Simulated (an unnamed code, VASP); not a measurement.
**KCaF3 (KCaF3 (Pnma)): VASP beside the unnamed code**

Aim: how closely do two programs agree when they are given the same cell, functional and k mesh?

Method: plane waves, with VASP 6.6.1 beside it; single point at r2SCAN, in the unnamed code.

## 1. The starting structure

Symmetry: Pnma, No. 62, orthorhombic system. The conventional cell has a = 6.254 Å, b = 8.712 Å, c = 6.150 Å, α = 90.00°, β = 90.00°, γ = 90.00°. Nearest to K lie 8 F at 2.69 to 3.06 Å. Nearest to Ca lie 6 F at 2.24 to 2.25 Å. Nearest to F lie 2 Ca at 2.25 Å and 3 K at 2.70 to 3.06 Å. F has 2 Ca at 2.24 Å and 2 K at 2.69 to 2.75 Å nearest. Farther neighbours and most contacts between anions are not listed.

## 2. The unnamed code: single point, r2SCAN

The unnamed code runs on its default PAW (the set named soft_2) files.

A single point gives forces, pressure and levels at one fixed geometry, so differences don't come from the geometry; what else differs is listed under the comparison.

The input, input.yaml:

```yaml
crystal:
  lattice:
    - [0.0, 8.7123647101, 6.1498613096]
    - [6.2536165044, 0.0, 6.1498613096]
    - [6.2536165044, 8.7123647101, 0.0]
  atoms:
    - { symbol: K, position: [0.348779511, 0.1412106865, 0.9012204891] }
    - { symbol: K, position: [0.8487795109, 0.6412106865, 0.401220489] }
    - { symbol: K, position: [0.6412106866, 0.3487795109, 0.1087893135] }
    - { symbol: K, position: [0.1412106865, 0.8487795109, 0.6087893135] }
    - { symbol: K, position: [0.8587893134, 0.151220489, 0.3912106866] }
    - { symbol: K, position: [0.3587893135, 0.651220489, 0.8912106866] }
    - { symbol: K, position: [0.1512204891, 0.3587893135, 0.5987795109] }
    - { symbol: K, position: [0.651220489, 0.8587893134, 0.098779511] }
    - { symbol: Ca, position: [0.0, 0.0, 0.0] }
    - { symbol: Ca, position: [0.5, 0.5, 0.5] }
    - { symbol: Ca, position: [0.0, 0.5, 0.0] }
    - { symbol: Ca, position: [0.5, 0.0, 0.5] }
    - { symbol: Ca, position: [0.25, 0.25, 0.25] }
    - { symbol: Ca, position: [0.75, 0.75, 0.75] }
    - { symbol: Ca, position: [0.25, 0.75, 0.25] }
    - { symbol: Ca, position: [0.75, 0.25, 0.75] }
    - { symbol: F, position: [0.1886286703, 0.0199375768, 0.2700345958] }
    - { symbol: F, position: [0.6886286703, 0.5199375768, 0.7700345958] }
    - { symbol: F, position: [0.5199375768, 0.1886286703, 0.0213991571] }
    - { symbol: F, position: [0.0199375768, 0.6886286703, 0.5213991571] }
    - { symbol: F, position: [0.7713991571, 0.5200345958, 0.2699375768] }
    - { symbol: F, position: [0.2713991571, 0.0200345958, 0.7699375768] }
    - { symbol: F, position: [0.5200345958, 0.2713991571, 0.4386286703] }
    - { symbol: F, position: [0.0200345958, 0.7713991571, 0.9386286703] }
    - { symbol: F, position: [0.3113713297, 0.4800624232, 0.2299654042] }
    - { symbol: F, position: [0.8113713297, 0.9800624232, 0.7299654042] }
    - { symbol: F, position: [0.9800624232, 0.3113713297, 0.4786008429] }
    - { symbol: F, position: [0.4800624232, 0.8113713297, 0.9786008429] }
    - { symbol: F, position: [0.7286008429, 0.9799654042, 0.2300624232] }
    - { symbol: F, position: [0.2286008429, 0.4799654042, 0.7300624232] }
    - { symbol: F, position: [0.9799654042, 0.2286008429, 0.0613713297] }
    - { symbol: F, position: [0.4799654042, 0.7286008429, 0.5613713297] }
    - { symbol: F, position: [0.0989935419, 0.8224397091, 0.1510064581] }
    - { symbol: F, position: [0.5989935419, 0.3224397091, 0.6510064581] }
    - { symbol: F, position: [0.3224397091, 0.0989935419, 0.4275602909] }
    - { symbol: F, position: [0.8224397091, 0.5989935419, 0.9275602909] }
    - { symbol: F, position: [0.1775602909, 0.4010064581, 0.0724397091] }
    - { symbol: F, position: [0.6775602909, 0.9010064581, 0.5724397091] }
    - { symbol: F, position: [0.4010064581, 0.6775602909, 0.3489935419] }
    - { symbol: F, position: [0.9010064581, 0.1775602909, 0.8489935419] }
hamiltonian:
  xc: r2scan
  pseudopotentials: { kind: paw }
kpoints:
  mp_grid: { grid: [2, 2, 2] }
scf:
  occupations: { method: gaussian, width: 0.05 }
  n_extra_bands: 14
output:
  forces: true
  stress: true
  eigenvalues: true
  write_density: true
  write_potential: true
  elf: true
  volumetric_format: npy
```

Started as:

```sh
> dft run input.yaml --threads 4 --pin off --max-ram 18432MiB --backend cpu --events-out ev --progress --plain --runs-dir out
```

Numbers of over 12 decimals in the logs are rounded to 6 here.

The program printed:

```text
scf.n_extra_bands = 14 over 160 filled bands (N_el = 320.0): the run solves 174 bands
Engine: dft, aarch64-unknown-linux-gnu
Pseudopotentials: kind: paw
Pseudopotential: K, paw, valence charge 9, recommended cutoff 500 eV (meta_gga), K.paw
Pseudopotential: Ca, paw, valence charge 10, recommended cutoff 500 eV (meta_gga), Ca.paw
Pseudopotential: F, paw, valence charge 7, recommended cutoff 500 eV (meta_gga), F.paw
Functional definition: r2SCAN
  parameter k0 = 0.174
  parameter k1 = 0.065
  parameter a1 = 4.9479
  exchange = r2scan_x(k0 = k0, k1 = k1, a1 = a1)
  correlation = r2scan_c
Crystal: 40 atoms, lattice volume = 670.135 Å³
Basis set: ecut = 500 eV, 17003 PW (Γ), exchange–correlation on 320×256×320 points (64 copies of the dense FFT grid, shifted against one another)
Bands: 174, of which v1, the nominal top of the filled ones, is band 160 counted from 1 (159 counted from 0)
Symmetry: 16 space group operations
Space group: Pnma (ITA 62), of the structure as read, at distance tolerance 8.8e-5 Å
k-points: 5 of 8
Non-local potential: K, projectors of the file, l = 0: 3, l = 1: 2, l = 2: 2
Non-local potential: Ca, projectors of the file, l = 0: 3, l = 1: 2, l = 2: 2
Non-local potential: F, projectors of the file, l = 0: 2, l = 1: 2, l = 2: 1
PAW form: soft (Blöchl's): semilocal exchange-correlation on the pseudo side does not see the compensation charge
PAW frozen core: K, regenerated for the run's functional (the file was generated under x = pbe(κ = 0.804, μ = 0.219515), c = pbe(β = 0.066725))
PAW frozen core: Ca, regenerated for the run's functional (the file was generated under x = pbe(κ = 0.804, μ = 0.219515), c = pbe(β = 0.066725))
PAW frozen core: F, regenerated for the run's functional (the file was generated under x = pbe(κ = 0.804, μ = 0.219515), c = pbe(β = 0.066725))
PAW one-centre angular grid: K, 302 points (default); XC on 160 Gauss nodes
PAW one-centre angular grid: Ca, 302 points (default); XC on 160 Gauss nodes
PAW one-centre angular grid: F, 302 points (default); XC on 160 Gauss nodes
Initial density: superposition of atomic densities (neutral atoms: chi_scale 0, normalization atom), corrected by the library's trained network
Initial wavefunctions: pseudopotential atomic-orbital guess
Functional: x = r2scan, c = r2scan; τ floored in thin density (d = 2e-4 eV/Å³)
SCF iter   1: F=—  HF=-46425.490662 eV  |F-HF|=—  |Δ(HF+E_count)|=         —  Δρ=8.27e-3  dr2=4.41e-1  dr2_τ=7.55e-1  ethr=1.77e-3  ⟨swp⟩=9.4  Hψ=4309  notcnv=0
preconditioner: auto → Resta (q_TF=auto, 2.412 Å⁻¹)  ε∞=2.7  [insulator: Δε(μ)=7.883 eV  Ē_g=19.047 eV  σ=0.050 eV  W_gap=1.00  n_scr=170 (ndim 8)  ℏωp=25.0 eV  f_vac=0.118  D(μ)=0.00/eV (n_scr^D=0)  ε∞_Penn≈2.7]
SCF iter   2: F=—  HF=-46426.430568 eV  |F-HF|=—  |Δ(HF+E_count)|=   9.40e-1  Δρ=3.74e-3  dr2=3.98e-2  dr2_τ=9.49e-3  ethr=1.38e-4  ⟨swp⟩=3.0  Hψ=1840  notcnv=0  defer=40
SCF iter   3: F=—  HF=-46426.424814 eV  |F-HF|=—  |Δ(HF+E_count)|=   5.75e-3  Δρ=1.42e-3  dr2=8.67e-3  dr2_τ=1.04e-3  ethr=1.24e-5  ⟨swp⟩=3.0  Hψ=1657  notcnv=0  defer=40
SCF iter   4: F=—  HF=-46426.422448 eV  |F-HF|=—  |Δ(HF+E_count)|=   2.37e-3  Δρ=2.69e-4  dr2=2.36e-4  dr2_τ=5.06e-5  ethr=2.71e-6  ⟨swp⟩=2.0  Hψ=1303  notcnv=0  defer=40
SCF iter   5: F=—  HF=-46426.422526 eV  |F-HF|=—  |Δ(HF+E_count)|=   7.89e-5  Δρ=3.23e-5  dr2=5.60e-6  dr2_τ=1.39e-6  ethr=7.37e-8  ⟨swp⟩=3.0  Hψ=1630  notcnv=0  defer=40
SCF iter   6: F=—  HF=-46426.422528 eV  |F-HF|=—  |Δ(HF+E_count)|=   1.76e-6  Δρ=1.75e-5  dr2=1.21e-6  dr2_τ=1.66e-7  ethr=1.75e-9  ⟨swp⟩=2.0  Hψ=1604  notcnv=0  defer=40
SCF iter   7: F=—  HF=-46426.422528 eV  |F-HF|=—  |Δ(HF+E_count)|=   3.35e-8  Δρ=5.24e-6  dr2=1.29e-7  dr2_τ=1.94e-8  ethr=3.77e-10  ⟨swp⟩=2.0  Hψ=1550  notcnv=0  defer=40
SCF iter   8: F=-46426.422528 eV  HF=-46426.422528 eV  |F-HF|=6.95e-9  |Δ(HF+E_count)|=   4.25e-8  Δρ=1.06e-6  dr2=6.24e-9  dr2_τ=7.83e-10  ethr=3.13e-11  ⟨swp⟩=13.8  Hψ=6485  notcnv=0
SCF 1 converged in 8 iterations: F = -46426.422528 eV  dr2 = 6.24e-9
  greatest PAW one-centre occupation: 0.995 electrons in one spin orbital (limit 2), on the Ca atom at site 15 (counted from 0), in its partial waves of l = 0
SCF converged after 8 iterations
Free energy (F): -46426.422528 eV
Harris-Foulkes:  -46426.422528 eV  (|F-HF|=6.95e-9)
Internal energy: -46426.422528 eV  (E = F + TS)
E sigma→0 (E₀):  -46426.422528 eV
Fermi energy:    4.685795 eV
--- Per-component energies (eV) ---
  E_band       = -3040.841042
  E_kinetic    = 9279.478245
  E_local      = -24849.009117  (includes V_loc(G=0)·N_el)
  E_nonlocal   = 2349.886239
  E_hartree    = 9005.305683
  E_xc         = -4092.470449
  E_vxc        = -5872.347897  (∫ρ·V_xc dr)
  E_paw        = -18084.471733  (= ΣΔE_a)
  E_vpaw       = -2354.358703  (= ΣTr[D̂ρ^β])
  E_aug_tail   = 0.023832  (compensation charges beyond the density's cutoff)
  E_vtau       = 394.870446  (kinetic-family band-sum trace: ∫τ·v_τ [+ j·A + Jᵃ·Aᵃ] dr)
  E_ewald      = -20031.077028
  E_core_change = -4.088200  (= ΣΔE_core)
  E_smearing   = -0.000000  (= −TS)
  E_closure    = 0.000000  (closes the sum)
  Σ components = -46426.422528   (vs F -46426.422528, Δ=0.00e0)
--- Forces (eV/Å), atoms counted from 1 ---
  atom   1  K     -0.02273610     0.00000000     0.00534234
  atom   2  K     -0.02273610     0.00000000     0.00534234
  atom   3  K      0.02273610     0.00000000     0.00534234
  atom   4  K      0.02273610     0.00000000     0.00534234
  atom   5  K     -0.02273610    -0.00000000    -0.00534234
  atom   6  K     -0.02273610    -0.00000000    -0.00534234
  atom   7  K      0.02273610     0.00000000    -0.00534234
  atom   8  K      0.02273610     0.00000000    -0.00534234
  atom   9  Ca    -0.00000000     0.00000000     0.00000000
  atom  10  Ca    -0.00000000    -0.00000000     0.00000000
  atom  11  Ca    -0.00000000    -0.00000000    -0.00000000
  atom  12  Ca    -0.00000000     0.00000000     0.00000000
  atom  13  Ca    -0.00000000    -0.00000000     0.00000000
  atom  14  Ca    -0.00000000    -0.00000000     0.00000000
  atom  15  Ca    -0.00000000    -0.00000000     0.00000000
  atom  16  Ca    -0.00000000    -0.00000000    -0.00000000
  atom  17  F      0.01371187    -0.02125608    -0.00064364
  atom  18  F      0.01371187    -0.02125608    -0.00064364
  atom  19  F     -0.01371187     0.02125608    -0.00064364
  atom  20  F     -0.01371187     0.02125608    -0.00064364
  atom  21  F      0.01371187     0.02125608     0.00064364
  atom  22  F      0.01371187     0.02125608     0.00064364
  atom  23  F     -0.01371187    -0.02125608     0.00064364
  atom  24  F     -0.01371187    -0.02125608     0.00064364
[...]
atom  33  F     -0.00939776     0.00000000    -0.02636071
  atom  34  F     -0.00939776     0.00000000    -0.02636071
  atom  35  F      0.00939776    -0.00000000    -0.02636071
  atom  36  F      0.00939776    -0.00000000    -0.02636071
  atom  37  F     -0.00939776     0.00000000     0.02636071
  atom  38  F     -0.00939776     0.00000000     0.02636071
  atom  39  F      0.00939776    -0.00000000     0.02636071
  atom  40  F      0.00939776    -0.00000000     0.02636071
  max |Σ_I F_I| component: 2.08e-17 eV/Å
--- Stress (GPa, compression-positive) ---
       -0.608862       0.000000      -0.000000
        0.000000      -0.304277      -0.000000
       -0.000000      -0.000000      -0.712405
  P = ⅓ Tr σ = -0.5418 GPa (-5.418 kbar)
--- Band table (eV; the first three rows and the last of 5) ---
  k-point 0: bands = [... 156 lower, 0.8521, 0.8529, 0.8740, 0.8827, 8.4752, 10.7215, 10.7409, 10.8483, ... 10 higher]
  k-point 1: bands = [... 156 lower, 0.8244, 0.8244, 0.8701, 0.8701, 9.4347, 9.4347, 10.5399, 10.5399, ... 10 higher]
  k-point 2: bands = [... 156 lower, 0.8289, 0.8289, 0.8393, 0.8393, 9.8940, 9.8940, 10.4158, 10.4158, ... 10 higher]
  k-point 4: bands = [... 156 lower, 0.8104, 0.8104, 0.8242, 0.8242, 9.9234, 9.9234, 10.4516, 10.4516, ... 10 higher]
```

Run time: 38 s. Hardware: 4 threads of Arm Neoverse V2, shared host; peak memory 4.3 GiB; 2.4 min of CPU time.

Reading the cycles: dr2 is the Hartree energy of the density residual (eV), the measure of convergence; HF is the Harris–Foulkes estimate of the energy, which meets the free energy F at convergence.

The run ends at a pressure of -0.54 GPa, with forces up to 0.028 eV/Å.

## 3. VASP: single point, r2SCAN

The same cell, functional, mesh and smearing now go to VASP, with its own data sets and cutoff.

Lines of VASP's logs that name or quote its potential files are left out.

The input, INCAR:

```
SYSTEM = KCaF3
PREC = Normal
ENCUT = 400
EDIFF = 1E-05
NELM = 120
ISMEAR = 0
SIGMA = 0.05
LREAL = Auto
ALGO = Normal
METAGGA = R2SCAN
LASPH = .TRUE.
LORBIT = 11
LWAVE = .FALSE.
LCHARG = .FALSE.
NCORE = 4
```

The input, POSCAR:

```
KCaF3
1.0
    0.0000000000      8.7123647101      6.1498613096
    6.2536165044      0.0000000000      6.1498613096
    6.2536165044      8.7123647101      0.0000000000
K Ca F
8 8 24
Direct
    0.3487795110      0.1412106865      0.9012204891
    0.8487795109      0.6412106865      0.4012204890
    0.6412106866      0.3487795109      0.1087893135
    0.1412106865      0.8487795109      0.6087893135
    0.8587893134      0.1512204890      0.3912106866
    0.3587893135      0.6512204890      0.8912106866
    0.1512204891      0.3587893135      0.5987795109
    0.6512204890      0.8587893134      0.0987795110
    0.0000000000      0.0000000000      0.0000000000
    0.5000000000      0.5000000000      0.5000000000
    0.0000000000      0.5000000000      0.0000000000
    0.5000000000      0.0000000000      0.5000000000
    0.2500000000      0.2500000000      0.2500000000
    0.7500000000      0.7500000000      0.7500000000
    0.2500000000      0.7500000000      0.2500000000
    0.7500000000      0.2500000000      0.7500000000
    0.1886286703      0.0199375768      0.2700345958
    0.6886286703      0.5199375768      0.7700345958
    0.5199375768      0.1886286703      0.0213991571
    0.0199375768      0.6886286703      0.5213991571
    0.7713991571      0.5200345958      0.2699375768
    0.2713991571      0.0200345958      0.7699375768
    0.5200345958      0.2713991571      0.4386286703
    0.0200345958      0.7713991571      0.9386286703
    0.3113713297      0.4800624232      0.2299654042
    0.8113713297      0.9800624232      0.7299654042
    0.9800624232      0.3113713297      0.4786008429
    0.4800624232      0.8113713297      0.9786008429
    0.7286008429      0.9799654042      0.2300624232
    0.2286008429      0.4799654042      0.7300624232
    0.9799654042      0.2286008429      0.0613713297
    0.4799654042      0.7286008429      0.5613713297
    0.0989935419      0.8224397091      0.1510064581
    0.5989935419      0.3224397091      0.6510064581
    0.3224397091      0.0989935419      0.4275602909
    0.8224397091      0.5989935419      0.9275602909
    0.1775602909      0.4010064581      0.0724397091
    0.6775602909      0.9010064581      0.5724397091
    0.4010064581      0.6775602909      0.3489935419
    0.9010064581      0.1775602909      0.8489935419
```

The input, KPOINTS:

```
Automatic mesh
0
Gamma
2 2 2
0 0 0
```

The projector-augmented-wave data sets are K_pv, Ca_pv and F (PBE family, release 64).

Started as:

```sh
> mpirun -np 4 vasp_std
```

The program printed:

```text
[banner, memory and clock lines left out]
running    4 mpi-ranks, on    1 nodes
[...]
|                                                                             |
|               ----> ADVICE to this user running VASP <----                  |
|                                                                             |
|     You enforced a specific xc type in the INCAR file but a different       |
|     [... a line on the potential file left out ...]
|     I HOPE YOU KNOW WHAT YOU ARE DOING!                                     |
|                                                                             |

 LDA part: xc-table for (None), standard interpolation
 POSCAR, INCAR and KPOINTS ok, starting setup
[...]
entering main loop
       N       E                     dE             d eps       ncg     rms          rms(c)
DAV:   1     0.529870540581E+04    0.52987E+04   -0.84956E+04  1880   0.198E+03
DAV:   2     0.170402671709E+04   -0.35947E+04   -0.33768E+04  1760   0.636E+02
DAV:   3     0.115664445539E+02   -0.16925E+04   -0.16301E+04  2136   0.329E+02
DAV:   4    -0.393841791078E+03   -0.40541E+03   -0.40210E+03  2444   0.167E+02
[...]
DAV:  14    -0.327336320970E+03   -0.29107E-04   -0.54151E-04  2464   0.964E-02    0.220E-02
DAV:  15    -0.327336282117E+03    0.38852E-04   -0.23267E-05  1448   0.258E-02    0.992E-03
DAV:  16    -0.327336290739E+03   -0.86212E-05   -0.39086E-05  1616   0.196E-02
   1 F= -.32733629E+03 E0= -.32733629E+03  d E =-.233557E-11
```

From OUTCAR (step 3):

```text
  Total      -25.8901747    -24.9142827    -26.2423819      0.0000000      0.0000000      0.0000000
  in kB      -61.8989032    -59.5657152    -62.7409693      0.0000000      0.0000000      0.0000000
  external PRESSURE =     -61.4018626 kB  Pullay stress =       0.0000000 kB

 POSITION                                       TOTAL-FORCE (eV/Angst)
 -----------------------------------------------------------------------------------
      6.51896     10.89046      3.01337        -0.016553     -0.000000     -0.004698
      6.51896     10.89046      9.16323        -0.016553     -0.000000     -0.004698
      2.86146      6.53427      6.08830         0.016553     -0.000000     -0.004698
      9.11508      6.53427      6.08830         0.016553     -0.000000     -0.004698
      3.39216     10.89046      6.21142        -0.016553     -0.000000      0.004698
      9.64577     10.89046      6.21142        -0.016553     -0.000000      0.004698
      5.98827      6.53427      3.13649         0.016553     -0.000000      0.004698
      5.98827      6.53427      9.28635         0.016553     -0.000000      0.004698
      0.00000      0.00000      0.00000         0.000000     -0.000000      0.000000
      6.25362      8.71236      6.14986         0.000000     -0.000000      0.000000
      3.12681      0.00000      3.07493         0.000000     -0.000000      0.000000
      3.12681      8.71236      3.07493         0.000000     -0.000000      0.000000
      3.12681      4.35618      3.07493         0.000000     -0.000000      0.000000
      9.38042     13.06855      9.22479         0.000000     -0.000000      0.000000
[...]
-----------------------------------------------------------------------------------
    total drift:                                0.000005     -0.000004      0.000021

  FREE ENERGIE OF THE ION-ELECTRON SYSTEM (eV)
  ---------------------------------------------------
  free  energy   TOTEN  =      -327.3362907386 eV

  energy  without entropy=     -327.3362907386  energy(sigma->0) =     -327.33629074

[... 2 further parts left out ...]
[key lines of the parts left out:]
E-fermi :  -3.7484
```

The run ends at a pressure of -6.14 GPa, with forces up to 0.017 eV/Å.

## 4. Side by side

Known differences besides the PAW data sets themselves: VASP keeps PBE cores, the unnamed code makes them for the functional; the data sets hold 320 valence electrons in the unnamed code (default PAW (the set named soft_2) files) and 288 in VASP; the cutoff is 500 eV in the unnamed code and 400 eV in VASP (PREC = Normal, projectors in real space). Total energies have different zeros and are not compared.

The two programs side by side:

| quantity | unnamed code | VASP | difference |
| --- | --- | --- | --- |
| pressure (GPa) | -0.54 | -6.14 | +5.60 |
| gap on the k mesh (eV) | 7.579 | 7.578 | +0.001 |

At this near-relaxed geometry the largest component of a force difference is 26 meV/Å. The unnamed code's pressure holds a Pulay correction of 0.08 GPa; VASP's holds none.

## 5. What moves the difference

The difference is large enough to ask for its cause, so further runs change the set-up of one program at a time, as the table lists.

| run | r.m.s. force difference (meV/Å) |
| --- | --- |
| as above | 14 |
| cores kept as stored, as VASP does | 14 |
| unnamed code's larger PAW set (cutoff 1300 eV) | 14 |

Wall times of the further runs, in the table's order: the unnamed code 38 s and the unnamed code 2.8 min, on 4 threads of Arm Neoverse V2, shared host.

## 6. What came out

- r.m.s. force difference (single point, r2SCAN): 14 meV/Å
- difference in pressure (single point, r2SCAN): 5.6 GPa

In words: The difference in pressure is 5.6 GPa (single point, r2SCAN), beyond the 1 GPa picked in this series as the mark of a large difference. Also far apart in the single point, r2SCAN pair: the difference in pressure, 5.6 GPa. For single point, r2SCAN: no further run halves the r.m.s. force difference; only the unnamed code's side was varied. 1 further run on this material is not shown. How closely two codes agree says nothing of how well the functional describes the real material.

[Lines on the potential files, build, host, timing and source positions are cut from VASP's logs without a mark.]

[Logs are printed without paths, hosts, clocks, repeated set-up lines and the standing remarks that a program may print on its own settings, such as how far it seeks lower states.]

[Hosts, paths, dates, database ids (printed as entryN), source tags and the programs' standing remarks are cut or masked in the printed files.]
